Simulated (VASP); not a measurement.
# NbB2: single point with PBEsol

Crystal: NbB2.

```
Nb B
1.0
     2.97616    0.00000    0.00000
    -1.48808    2.57743    0.00000
     0.00000    0.00000    3.13105
Nb B
1 2
Cartesian
  0.0000 0.0000 0.0000
  0.0000 1.7183 1.5655
  1.4881 0.8591 1.5655
```

- Program: VASP 6.6.1
- Task: single point
- Functional: PBEsol
- Potentials or basis: VASP PAW PBE potentials, release 64 (Nb_sv, B)
- Cutoff: 520 eV
- k mesh: 18 × 18 × 12
- Occupations: gaussian, width 0.1 eV
- Spin: no spin polarisation

- Pressure: 49.5 GPa
- Band gap on the k mesh: none (metal or under the smearing width)

Stress tensor (GPa, compression positive):
```
49.66  0.00  0.00
 0.00 49.66  0.00
 0.00  0.00 49.20
```

Levels at points of the mesh, in eV from the Fermi level:
| k point | band 5 | band 6 | band 7 | band 8 | band 9 | band 10 | band 11 | band 12 | band 13 | band 14 |
| --- | --- | --- | --- | --- | --- | --- | --- | --- | --- | --- |
| (0.00, 0.00, 0.00) | -15.19 | -5.11 | -5.11 | -5.05 | -3.17 | 1.56 | 1.56 | 3.83 | 3.83 | 4.50 |
| (0.50, 0.00, 0.00) | -11.49 | -10.06 | -5.89 | -5.28 | -4.69 | 0.44 | 1.85 | 2.99 | 3.78 | 6.57 |
| (0.00, 0.00, 0.50) | -12.14 | -9.37 | -2.37 | -2.37 | -2.27 | -2.27 | -1.45 | -1.45 | 1.14 | 4.13 |
| (0.50, 0.00, 0.50) | -12.37 | -8.47 | -7.21 | -6.70 | -3.40 | 2.86 | 3.52 | 4.04 | 6.12 | 6.53 |

Run time: 27 s on 1 thread of Intel(R) Xeon(R) 6975P-C (Granite Rapids) (shared host), peak memory 0.22 GiB.

Caveat: the pressure on the cell as given is tens of GPa; the PAW data sets were made with another functional, which shifts forces and pressure a little.
